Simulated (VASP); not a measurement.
# Zr3Au (Pm-3n) in VASP: a series of runs

Zr3Au is run at these levels: r2SCAN; tasks: single point, relaxation of cell and atoms, relaxation of the atoms.

Program: VASP 6.6.1. These are calculated values, not measurements. Logs are shortened: lines on timing, memory, paths and dates and some standing lists are left out, and cuts for length are marked.

**1. The cell of the first run**

It takes space group Pm-3n (No. 223, cubic). The conventional cell has a = 5.582 Å, b = 5.582 Å, c = 5.582 Å, α = 90.00°, β = 90.00°, γ = 90.00°. Within 3.7 Å of Zr (site symmetry -4m2) lie 10 Zr at 2.79 to 3.42 Å and 4 Au at 3.12 Å. Au (site symmetry m-3) has 12 Zr at 3.12 Å within 4.1 Å.

**2. Single point, r2SCAN**

File POSCAR:

```
Zr3Au
1.0
    5.5815728000      0.0000000000      0.0000000000
    0.0000000000      5.5815728000      0.0000000000
    0.0000000000      0.0000000000      5.5815728000
Zr Au
6 2
Direct
    0.2500000000      0.0000000000      0.5000000000
    0.5000000000      0.7500000000      0.0000000000
    0.7500000000      0.0000000000      0.5000000000
    0.5000000000      0.2500000000      0.0000000000
    0.0000000000      0.5000000000      0.7500000000
    0.0000000000      0.5000000000      0.2500000000
    0.0000000000      0.0000000000      0.0000000000
    0.5000000000      0.5000000000      0.5000000000
```

File INCAR.step1:

```
SYSTEM = Zr3Au
ALGO     = Normal         ! electronic algorithm
EDIFF    = 1E-4           ! SCF threshold, eV
ENCUT    = 520            ! plane-wave cutoff, eV
GGA      = PE             ! functional
ISMEAR   = -1             ! smearing method
LASPH    = .True.         ! aspherical terms in the spheres
LCHARG   = .False.        ! write CHGCAR
LREAL    = .False.        ! projectors in reciprocal space
LWAVE    = .True.         ! write WAVECAR
NBANDS   = 57             ! bands
NELM     = 100            ! most SCF steps
PREC     = Accurate       ! precision mode
SIGMA    = 0.1            ! smearing width, eV
```

File INCAR.step2:

```
SYSTEM = Zr3Au
ALGO     = Normal         ! electronic algorithm
EDIFF    = 1E-6           ! SCF threshold, eV
ENCUT    = 520            ! plane-wave cutoff, eV
ISIF     = 2              ! what is computed and relaxed
ISMEAR   = -1             ! smearing method
ISTART   = 1            
LASPH    = .True.         ! aspherical terms in the spheres
LCHARG   = .False.        ! write CHGCAR
LMIXTAU  = .True.       
LREAL    = .False.        ! projectors in reciprocal space
LWAVE    = .False.        ! write WAVECAR
METAGGA  = R2SCAN         ! meta-GGA
NBANDS   = 57             ! bands
NELM     = 100            ! most SCF steps
PREC     = Accurate       ! precision mode
SIGMA    = 0.1            ! smearing width, eV
```

File KPOINTS:

```
k-points
0
Gamma
  6 6 6
  0 0 0
```

Potentials or basis: VASP PAW PBE potentials, release 64 (Zr_sv, Au).

Started as:

```bash
> cat potpaw_PBE.64/Zr_sv/POTCAR potpaw_PBE.64/Au/POTCAR > POTCAR
> cp INCAR.step1 INCAR
> mpirun -np 1 vasp_std > vasp.out
> cp INCAR.step2 INCAR
> mpirun -np 1 vasp_std > vasp.out
```

OUTCAR:

```text
SYSTEM = Zr3Au
   EDIFF = 1E-6
   ENCUT = 520
   ISIF = 2
   ISMEAR = -1
   ISTART = 1
   LASPH = .True.
   LREAL = .False.
   METAGGA = R2SCAN
   NELM = 100
   PREC = Accurate

 ion  position               nearest neighbor table
   1  0.250  0.000  0.500-   3 2.79   3 2.79   8 3.12   7 3.12   8 3.12   7 3.12   4 3.42   2 3.42
                             4 3.42   5 3.42   5 3.42   6 3.42   6 3.42   2 3.42
   2  0.500  0.750  0.000-   4 2.79   4 2.79   8 3.12   8 3.12   7 3.12   7 3.12   1 3.42   1 3.42
                             3 3.42   5 3.42   6 3.42   5 3.42   6 3.42   3 3.42
   3  0.750  0.000  0.500-   1 2.79   1 2.79   8 3.12   7 3.12   8 3.12   7 3.12   4 3.42   2 3.42
                             4 3.42   5 3.42   5 3.42   6 3.42   6 3.42   2 3.42
   4  0.500  0.250  0.000-   2 2.79   2 2.79   8 3.12   8 3.12   7 3.12   7 3.12   3 3.42   1 3.42
                             3 3.42   5 3.42   6 3.42   5 3.42   6 3.42   1 3.42
   5  0.000  0.500  0.750-   6 2.79   6 2.79   8 3.12   7 3.12   7 3.12   8 3.12   3 3.42   4 3.42
                             1 3.42   3 3.42   1 3.42   2 3.42   4 3.42   2 3.42
   6  0.000  0.500  0.250-   5 2.79   5 2.79   8 3.12   7 3.12   7 3.12   8 3.12   3 3.42   4 3.42
                             1 3.42   3 3.42   1 3.42   2 3.42   4 3.42   2 3.42
   7  0.000  0.000  0.000-   1 3.12   2 3.12   3 3.12   4 3.12   5 3.12   6 3.12   1 3.12   3 3.12
                             5 3.12   6 3.12   2 3.12   4 3.12
   8  0.500  0.500  0.500-   1 3.12   2 3.12   3 3.12   4 3.12   5 3.12   6 3.12   2 3.12   4 3.12
                             1 3.12   3 3.12   5 3.12   6 3.12

  LATTYP: Found a simple cubic cell.
 ALAT       =     5.5815728000

  Lattice vectors:

 A1 = (   5.5815728000,   0.0000000000,   0.0000000000)
 A2 = (   0.0000000000,   5.5815728000,   0.0000000000)
 A3 = (   0.0000000000,   0.0000000000,   5.5815728000)

Analysis of symmetry for initial positions (statically):
=====================================================================
 Subroutine PRICEL returns:
 Original cell was already a primitive cell.

 Routine SETGRP: Setting up the symmetry group for a
 simple cubic supercell.

 Subroutine GETGRP returns: Found 48 space group operations
 (whereof 24 operations were pure point group operations)
 out of a pool of 48 trial point group operations.

The static configuration has the point symmetry T_h .
 The point group associated with its full space group is O_h .

Analysis of symmetry for dynamics (positions and initial velocities):
=====================================================================
 Subroutine PRICEL returns:
 Original cell was already a primitive cell.

 Routine SETGRP: Setting up the symmetry group for a
 simple cubic supercell.

 Subroutine GETGRP returns: Found 48 space group operations
 (whereof 24 operations were pure point group operations)
 out of a pool of 48 trial point group operations.

The dynamic configuration has the point symmetry T_h .
 The point group associated with its full space group is O_h .

 Subroutine INISYM returns: Found 48 space group operations
 (whereof 24 operations are pure point group operations),
 and found     1 'primitive' translations

----------------------------------------------------------------------------------------

                                     Primitive cell

  volume of cell :     173.8881

  direct lattice vectors                    reciprocal lattice vectors
     5.581572800  0.000000000  0.000000000     0.179160971  0.000000000  0.000000000
     0.000000000  5.581572800  0.000000000     0.000000000  0.179160971  0.000000000
     0.000000000  0.000000000  5.581572800     0.000000000  0.000000000  0.179160971

  length of vectors
     5.581572800  5.581572800  5.581572800     0.179160971  0.179160971  0.179160971

  position of ions in fractional coordinates (direct lattice)
     0.250000000  0.000000000  0.500000000
     0.500000000  0.750000000  0.000000000
     0.750000000  0.000000000  0.500000000
     0.500000000  0.250000000  0.000000000
     0.000000000  0.500000000  0.750000000
     0.000000000  0.500000000  0.250000000
     0.000000000  0.000000000  0.000000000
     0.500000000  0.500000000  0.500000000

  ion indices of the primitive-cell ions
   primitive index   ion index
                 1           1
                 2           2
                 3           3
                 4           4
                 5           5
                 6           6
                 7           7
                 8           8

----------------------------------------------------------------------------------------

 KPOINTS: k-points

Automatic generation of k-mesh.
 Grid dimensions read from file:
 generate k-points for:    6    6    6

 Generating k-lattice:

  Cartesian coordinates                     Fractional coordinates (reciprocal lattice)
     0.029860162  0.000000000  0.000000000     0.166666667  0.000000000  0.000000000
     0.000000000  0.029860162  0.000000000     0.000000000  0.166666667  0.000000000
     0.000000000  0.000000000  0.029860162     0.000000000  0.000000000  0.166666667

  Length of vectors
     0.029860162  0.029860162  0.029860162

  Shift w.r.t. Gamma in fractional coordinates (k-lattice)
     0.000000000  0.000000000  0.000000000

 Subroutine IBZKPT returns following result:
 ===========================================

 Found     20 irreducible k-points:

 Following reciprocal coordinates:
            Coordinates               Weight
  0.000000  0.000000  0.000000      1.000000
  0.166667  0.000000  0.000000      6.000000
  0.333333  0.000000  0.000000      6.000000
  0.500000  0.000000  0.000000      3.000000
  0.166667  0.166667  0.000000     12.000000
  0.333333  0.166667  0.000000     24.000000
[... 12 lines left out ...]
  0.500000  0.500000  0.333333      6.000000
  0.500000  0.500000  0.500000      1.000000
   k-points           NKPTS =     20   k-points in BZ     NKDIM =     20   number of bands    NBANDS=     57
   number of dos      NEDOS =    301   number of ions     NIONS =      8
   total plane-waves  NPLWV =  74088
   dimension x,y,z NGX =    42 NGY =   42 NGZ =   42
   dimension x,y,z NGXF=    84 NGYF=   84 NGZF=   84
   ions per type =               6   2
   NGX,Y,Z   is equivalent  to a cutoff of  12.51, 12.51, 12.51 a.u.
   NGXF,Y,Z  is equivalent  to a cutoff of  25.02, 25.02, 25.02 a.u.
 SYSTEM =  Zr3Au
   PREC   = accura    normal or accurate (medium, high low for compatibility)
   ISTART =      1    job   : 0-new  1-cont  2-samecut
   ICHARG =      0    charge: 1-file 2-atom 10-const
   ISPIN  =      1    spin polarized calculation?
   LNONCOLLINEAR =      F non collinear calculations
   LSORBIT =      F    spin-orbit coupling
   LASPH  =      T    aspherical Exc in radial PAW
   ENCUT  =  520.0 eV  38.22 Ry    6.18 a.u.  10.38 10.38 10.38*2*pi/ulx,y,z
   NELM   =    100;   NELMIN=  2; NELMDL=  0     # of ELM steps
   EDIFF  = 0.1E-05   stopping-criterion for ELM
   LREAL  =      F    real-space projection
   EDIFFG = 0.1E-04   stopping-criterion for IOM
   NSW    =      0    number of steps for IOM
   IBRION =     -1    ionic relax: 0-MD 1-quasi-New 2-CG
   NFREE  =      0    steps in history (QN), initial steepest desc. (CG)
   ISIF   =      2    stress and relaxation
   ISYM   =      2    0-nonsym 1-usesym 2-fastsym
   POTIM  = 0.5000    time-step for ionic-motion
   TEBEG  =    0.0;   TEEND  =   0.0 temperature during run
   PSTRESS=    0.0 pullay stress
   NELECT =      94.0000    total number of electrons
   NUPDOWN=      -1.0000    fix difference up-down
   EMIN   =  10.00;   EMAX   =-10.00  energy-range for DOS
   EFERMI =   0.00;   METHOD = LEGACY
   ISMEAR =    -1;   SIGMA  =   0.10  broadening in eV -4-tet -1-fermi 0-gaus
   EFERMI_NEDOS =   21; number of points for ismear=-14 and -15
   IALGO  =     38    algorithm
   IMIX   =      4    mixing-type and parameters
     AMIX     =   0.40;   BMIX     =  1.00
     AMIX_MAG =   1.60;   BMIX_MAG =  1.00
  volume/ion in A,a.u.               =      21.74       146.68
  Fermi-wavevector in a.u.,A,eV,Ry     =   1.333606  2.520150 24.198027  1.778505
  Thomas-Fermi vector in A             =   2.462451
   LORBIT       =      0    0 simple, 1 ext, 2 COOP (PROOUT), +10 PAW based schemes
   METAGGA = R2SCAN    functional components
   LHFCALC =     F    Hartree Fock is set to
   AEXX    =    0.0000 exact exchange contribution
   IVDW    =     0    specifies the selected vdW correction
   LEPSILON=     F    determine dielectric tensor
   LRPA    =     F    only Hartree local field effects (RPA)
 non-spin polarized calculation
  energy-cutoff  :      520.00
  volume of cell :      173.89
 maximum number of plane-waves:      4709
 NGX is ok and might be reduce to    42
   NGX = 21   NGY = 21   NGZ = 21

 number of electron      94.0000004 magnetization

 Free energy of the ion-electron system (eV)
  ---------------------------------------------------
  ext. energy  EPLUGINS =         0.00000000
  ---------------------------------------------------
  free energy    TOTEN  =      -240.79723482 eV

  energy without entropy =     -240.55137326  energy(sigma->0) =     -240.67430404

 E-fermi :   8.8663     XC(G=0): -12.3217

 val. band max:        8.8501464766   @ k =   0.5000   0.5000   0.3333
 cond. band min:       8.8730623609   @ k =   0.5000   0.3333   0.3333
 fundamental gap:      0.0229158843
 Fermi energy:         8.8663220410

 k-point     1 :       0.0000    0.0000    0.0000
  band No.  band energies     occupation
      1     -41.5243      2.00000
      2     -41.4554      2.00000
      3     -41.4554      2.00000
      4     -41.2489      2.00000
      5     -41.2489      2.00000
      6     -41.2489      2.00000
[... 49 lines left out ...]
     56      12.3655      0.00000
     57      12.3655      0.00000

 k-point     2 :       0.1667    0.0000    0.0000
  band No.  band energies     occupation
      1     -41.5167      2.00000
      2     -41.4589      2.00000
      3     -41.4449      2.00000
      4     -41.2643      2.00000
      5     -41.2489      2.00000
      6     -41.2489      2.00000
[... 1074 lines left out ...]
      1     -41.3652      2.00000
      2     -41.3652      2.00000
      3     -41.3652      2.00000
      4     -41.3652      2.00000
      5     -41.3652      2.00000
      6     -41.3652      2.00000
[... 49 lines left out ...]
     56      10.9318      0.00000
     57      10.9318      0.00000

------------------------ aborting loop because EDIFF is reached ----------------------------------------

  FORCE on cell =-STRESS in cart. coord.  units (eV):
  Direction    XX          YY          ZZ          XY          YZ          ZX
  --------------------------------------------------------------------------------------
  -------------------------------------------------------------------------------------
  Total       -4.8576360     -4.8576360     -4.8576360     -0.0000000     -0.0000000      0.0000000
  in kB      -44.7574951    -44.7574951    -44.7574951     -0.0000000     -0.0000000      0.0000000
  external PRESSURE =     -44.7574951 kB  Pullay stress =       0.0000000 kB

 VOLUME and BASIS-vectors are now :
 -----------------------------------------------------------------------------
  energy-cutoff  :      520.00
  volume of cell :      173.89
      direct lattice vectors                 reciprocal lattice vectors
     5.581572800  0.000000000  0.000000000     0.179160971  0.000000000  0.000000000
     0.000000000  5.581572800  0.000000000     0.000000000  0.179160971  0.000000000
     0.000000000  0.000000000  5.581572800     0.000000000  0.000000000  0.179160971

 POSITION                                       TOTAL-FORCE (eV/Angst)
 -----------------------------------------------------------------------------------
      1.39539      0.00000      2.79079         0.000000     -0.000000     -0.000000
      2.79079      4.18618      0.00000         0.000000      0.000000      0.000000
      4.18618      0.00000      2.79079        -0.000000      0.000000      0.000000
      2.79079      1.39539      0.00000         0.000000     -0.000000      0.000000
      0.00000      2.79079      4.18618        -0.000000      0.000000      0.000000
      0.00000      2.79079      1.39539         0.000000     -0.000000     -0.000000
      0.00000      0.00000      0.00000         0.000000     -0.000000     -0.000000
      2.79079      2.79079      2.79079         0.000000     -0.000000     -0.000000
 -----------------------------------------------------------------------------------
    total drift:                                0.000000     -0.000000     -0.000000

  FREE ENERGIE OF THE ION-ELECTRON SYSTEM (eV)
  ---------------------------------------------------
  free  energy   TOTEN  =      -240.7972348222 eV

  energy  without entropy=     -240.5513732602  energy(sigma->0) =     -240.67430404
```

It took 9.4 min on 1 thread of Intel Xeon 8259CL, shared host; peak memory 0.38 GiB.

What came out:

- Free energy: -240.7972 eV
- Pressure: -4.5 GPa
- Band gap on the k mesh: zero (bands 47 and 48 overlap by 1.07 eV)

Caveat: the cell stands under tension; the PAW data sets were made with another functional, which shifts forces and pressure a little; spin-orbit coupling is left out, which moves the levels of the heavy elements.

**3. Single point, r2SCAN**

This run uses another cell than the first one, of 22.15 Å³/atom.

POSCAR, as its differences from that of step 2:

```diff
@@ -2,5 +2,5 @@
 1.0
-    5.5815728000      0.0000000000      0.0000000000
-    0.0000000000      5.5815728000      0.0000000000
-    0.0000000000      0.0000000000      5.5815728000
+    5.6171251800      0.0000000000      0.0000000000
+    0.0000000000      5.6171251800      0.0000000000
+    0.0000000000      0.0000000000      5.6171251800
 Zr Au
```

File INCAR.step1:

```
SYSTEM = Zr3Au
  PREC = Accurate
  ENCUT = 520
  ISMEAR = -1
  SIGMA = 0.1
  LREAL = .FALSE.
  LASPH = .TRUE.
  NELM = 60
  NBANDS = 57
  GGA = PE
  ALGO = Normal
  EDIFF = 1E-4
  LWAVE = .TRUE.
  LCHARG = .FALSE.
```

File INCAR.step2:

```
SYSTEM = Zr3Au
  PREC = Accurate
  ENCUT = 520
  EDIFF = 1E-6
  ISMEAR = -1
  SIGMA = 0.1
  LREAL = .FALSE.
  LASPH = .TRUE.
  NELM = 60
  ALGO = Normal
  ISIF = 2
  LWAVE = .FALSE.
  LCHARG = .FALSE.
  METAGGA = R2SCAN
  LMIXTAU = .TRUE.
  NBANDS = 57
  ISTART = 1
```

File KPOINTS:

```
regular mesh
0
G
  6 6 6
  0 0 0
```

Potentials or basis: VASP PAW PBE potentials, release 64 (Zr_sv, Au).

Started as:

```bash
> cat potpaw_PBE.64/Zr_sv/POTCAR potpaw_PBE.64/Au/POTCAR > POTCAR
> cp INCAR.step1 INCAR
> mpirun -np 1 vasp_std > vasp.out
> cp INCAR.step2 INCAR
> mpirun -np 1 vasp_std > vasp.out
```

It took 8.8 min on 1 thread of Intel Xeon 8259CL, shared host; peak memory 0.38 GiB.

It converged, with:

- Free energy: -240.6845 eV
- Pressure: -6.4 GPa
- Band gap on the k mesh: zero (bands 47 and 48 overlap by 1.07 eV)

Levels at points of the mesh, in eV from the Fermi level:
| k point | band 45 | band 46 | band 47 | band 48 | band 49 | band 50 |
| --- | --- | --- | --- | --- | --- | --- |
| (0.00, 0.00, 0.00) | -1.24 | -0.81 | -0.81 | -0.81 | -0.33 | 0.93 |
| (0.50, 0.00, 0.00) | -0.03 | -0.03 | 0.09 | 0.09 | 0.56 | 0.56 |
| (0.50, 0.50, 0.00) | -0.57 | -0.57 | -0.13 | 0.08 | 1.18 | 1.18 |
| (0.50, 0.50, 0.50) | -0.21 | -0.21 | -0.21 | -0.21 | 1.53 | 1.53 |

Caveat: the cell stands under tension; the PAW data sets were made with another functional, which shifts forces and pressure a little; spin-orbit coupling is left out, which moves the levels of the heavy elements.

(Continued in part 2 of 2.)

The gap in the log of VASP goes by the Fermi energy; the results here count the filled bands.